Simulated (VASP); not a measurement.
# DyN (Fm-3m) in VASP: notebook, part 3 of 3

VASP 6.6.1.

### Step 6. Relaxation of cell and atoms, PBE, collinear spin, ferromagnetic start

INCAR reads:

```
SYSTEM = DyN
PREC = Accurate ; ENCUT = 600
EDIFF = 1E-6 ; ISMEAR = -1
SIGMA = 0.05 ; LREAL = .False.
LASPH = .True. ; NELM = 120
ALGO = Normal ; ISIF = 3
LWAVE = .False. ; LCHARG = .False.
ISPIN = 2 ; MAGMOM = 5 0
LORBIT = 11 ; LMAXMIX = 6
GGA = PE ; IBRION = 2
NSW = 40 ; EDIFFG = -0.01
```

KPOINTS reads:

```
regular mesh
0
Gamma
  9 9 9
  0 0 0
```

POSCAR reads:

```
DyN
1.0
    0.0000000000      2.4525000000      2.4525000000
    2.4525000000      0.0000000000      2.4525000000
    2.4525000000      2.4525000000      0.0000000000
Dy N
1 1
Direct
    0.0000000000      0.0000000000      0.0000000000
    0.5000000000      0.5000000000      0.5000000000
```

Potentials or basis: VASP PAW PBE potentials, release 64 (Dy_3, N), 4f in core.

Run with:

```sh
$ cat potpaw_PBE.64/Dy_3/POTCAR potpaw_PBE.64/N/POTCAR > POTCAR
$ mpirun -np 1 vasp_std > vasp.out
```

OUTCAR:

```text
SYSTEM = DyN
   PREC = Accurate
   ENCUT = 600
   EDIFF = 1E-6
   ISMEAR = -1
   LREAL = .False.
   LASPH = .True.
   NELM = 120
   ISIF = 3
   ISPIN = 2
   LORBIT = 11
   GGA = PE
   IBRION = 2
   NSW = 40
   EDIFFG = -0.01

 ion  position               nearest neighbor table
   1  0.000  0.000  0.000-   2 2.45   2 2.45   2 2.45   2 2.45   2 2.45   2 2.45
   2  0.500  0.500  0.500-   1 2.45   1 2.45   1 2.45   1 2.45   1 2.45   1 2.45

  LATTYP: Found a face centered cubic cell.
 ALAT       =     4.9050000000

  Lattice vectors:

 A1 = (   0.0000000000,   2.4525000000,   2.4525000000)
 A2 = (   2.4525000000,   0.0000000000,   2.4525000000)
 A3 = (   2.4525000000,   2.4525000000,   0.0000000000)

Analysis of symmetry for initial positions (statically):
=====================================================================
 Subroutine PRICEL returns:
 Original cell was already a primitive cell.

[... 682 lines left out ...]
      8       4.0717      0.17226
      9      11.1689      0.00000
     10      11.1794      0.00000
     11      12.3429      0.00000
     12      12.3429      0.00000
     13      14.2704      0.00000
     14      15.6851      0.00000

 [... further k-points ...]

 spin component 2

 k-point     1 :       0.0000    0.0000    0.0000
  band No.  band energies     occupation
      1     -17.1916      1.00000
      2     -17.1916      1.00000
      3     -17.1916      1.00000
      4      -9.1344      1.00000
      5       3.9563      0.67653
      6       3.9563      0.67653
      7       3.9563      0.67653
      8       7.1062      0.00000
      9       7.1062      0.00000
     10       7.1062      0.00000
     11       7.6715      0.00000
     12       9.2986      0.00000
     13       9.2986      0.00000
     14      14.9463      0.00000
[... 420 lines left out ...]
  FREE ENERGIE OF THE ION-ELECTRON SYSTEM (eV)
  ---------------------------------------------------
  free  energy   TOTEN  =       -16.2924686989 eV

  energy  without entropy=      -16.2917732950  energy(sigma->0) =      -16.29212100

 reached required accuracy - stopping structural energy minimisation

 total charge

# of ion       s       p       d       tot
------------------------------------------
    1        0.335   6.829   1.332   8.496
    2        1.242   2.401   0.000   3.642
--------------------------------------------------
tot          1.577   9.230   1.332  12.138

 magnetization (x)

# of ion       s       p       d       tot
------------------------------------------
    1       -0.000   0.000   0.000   0.000
    2        0.000  -0.000   0.000  -0.000
--------------------------------------------------
tot          0.000  -0.000   0.000   0.000
```

OSZICAR:

```text
N       E                     dE             d eps       ncg     rms          rms(c)
DAV:   1     0.692331059577E+02    0.69233E+02   -0.69567E+03  1960   0.102E+03
DAV:   2    -0.964584732138E+01   -0.78879E+02   -0.72317E+02  2224   0.279E+02
DAV:   3    -0.154536078105E+02   -0.58078E+01   -0.56060E+01  2528   0.587E+01
[... 21 lines left out ...]
DAV:   1    -0.162926836889E+02   -0.28447E-03   -0.43905E-03  1984   0.541E-01    0.176E-01
DAV:   2    -0.162925283739E+02    0.15532E-03   -0.63242E-04  2550   0.203E-01    0.626E-02
DAV:   3    -0.162924845560E+02    0.43818E-04   -0.77228E-05  2724   0.762E-02    0.559E-02
DAV:   4    -0.162924684206E+02    0.16135E-04   -0.46931E-05  2946   0.600E-02    0.211E-02
DAV:   5    -0.162924686989E+02   -0.27829E-06   -0.70499E-07  1364   0.768E-03
   3 F= -.16292469E+02 E0= -.16292121E+02  d E =-.478829E-04  mag=    -0.0000
```

CONTCAR:

```text
DyN
   1.00000000000000
     0.0000000000000000    2.4540096745562412    2.4540096745562412
     2.4540096745562412    0.0000000000000000    2.4540096745562412
     2.4540096745562412    2.4540096745562412   -0.0000000000000000
  Dy              N
     1     1
Direct
     0.0000000000000000    0.0000000000000000    0.0000000000000000
     0.5000000000000000    0.5000000000000000    0.5000000000000000

  0.00000000E+00  0.00000000E+00  0.00000000E+00
  0.00000000E+00  0.00000000E+00  0.00000000E+00
```

Wall time 2 min (1 thread of AMD EPYC, shared host); peak memory 0.16 GiB.

Results:

| Quantity | Value |
| --- | --- |
| Free energy | -16.2925 eV |
| Relaxed volume | 14.78 Å³/atom |
| Relaxed cell | a = 3.470 Å, b = 3.470 Å, c = 3.470 Å, α = 60.00°, β = 60.00°, γ = 60.00° |
| Space group after relaxing (to 0.05 Å) | Fm-3m (No. 225) |
| Energy gained by relaxing | 0.0 meV/atom |
| Ionic steps | 3 |
| Pressure after relaxing | 0.0 GPa |
| Band gap on the k mesh | 0.12 eV, indirect (least direct gap 0.48 eV) |
| Net moment | 0.00 μB per cell |
| Valence electrons inside the program's atomic spheres | Dy 8.50; N 3.64 |

Final structure:
```yaml
crystal:
  lattice:
    - [0.00000, 2.45401, 2.45401]
    - [2.45401, 0.00000, 2.45401]
    - [2.45401, 2.45401, 0.00000]
  atoms:
    - { symbol: Dy, position: [0.00000, 0.00000, 0.00000] }
    - { symbol: N, position: [0.50000, 0.50000, 0.50000] }
```

Caveat: the magnetic or orbital state may not be the lowest; spin-orbit coupling is left out, which moves the levels of the heavy elements; an odd mesh through Γ misses points on the zone boundary, where band edges often lie; the 4f electrons are frozen in the core as for a trivalent ion, so they carry no moment and show no levels. As with any semilocal functional, this PBE gap is likely too small.

### Step 7. The runs side by side

```tsv
level	potentials or basis	gap on the mesh (eV)	pressure (GPa)	moment (μB)	relaxed volume (Å³/atom)
BLYP+D3	VASP PAW PBE potentials, release 64 (Dy, N)	none	0.0	5.02	14.32
BLYP+D3(BJ)	VASP PAW PBE potentials, release 64 (Dy, N)	none	0.0	5.02	14.33
BLYP+D4	VASP PAW PBE potentials, release 64 (Dy, N)	none	0.1	5.02	14.48
PBE	VASP PAW PBE potentials, release 64 (Dy_3, N), 4f in core	0.12	0.0	0.00	14.78
```

Alike in all rows: task relaxation of cell and atoms; spin collinear, ferromagnetic start; cell relaxed; k mesh 9 × 9 × 9; cutoff (eV) 600; smearing fermi-dirac 0.05 eV.

Caveats: the magnetic or orbital state may not be the lowest; spin-orbit coupling is left out, which moves the levels of the heavy elements; the PAW data sets were made with another functional, which shifts forces and pressure a little (some runs); without U or exact exchange the f levels are misplaced, which can shift volumes (some runs); pairwise dispersion overbinds metals, which lowers pressure and volume (some runs); an odd mesh through Γ misses points on the zone boundary, where band edges often lie (some runs); the 4f electrons are frozen in the core as for a trivalent ion, so they carry no moment and show no levels (some runs).

Total energies depend on the potentials used, so only differences within one code and one set of settings carry meaning.
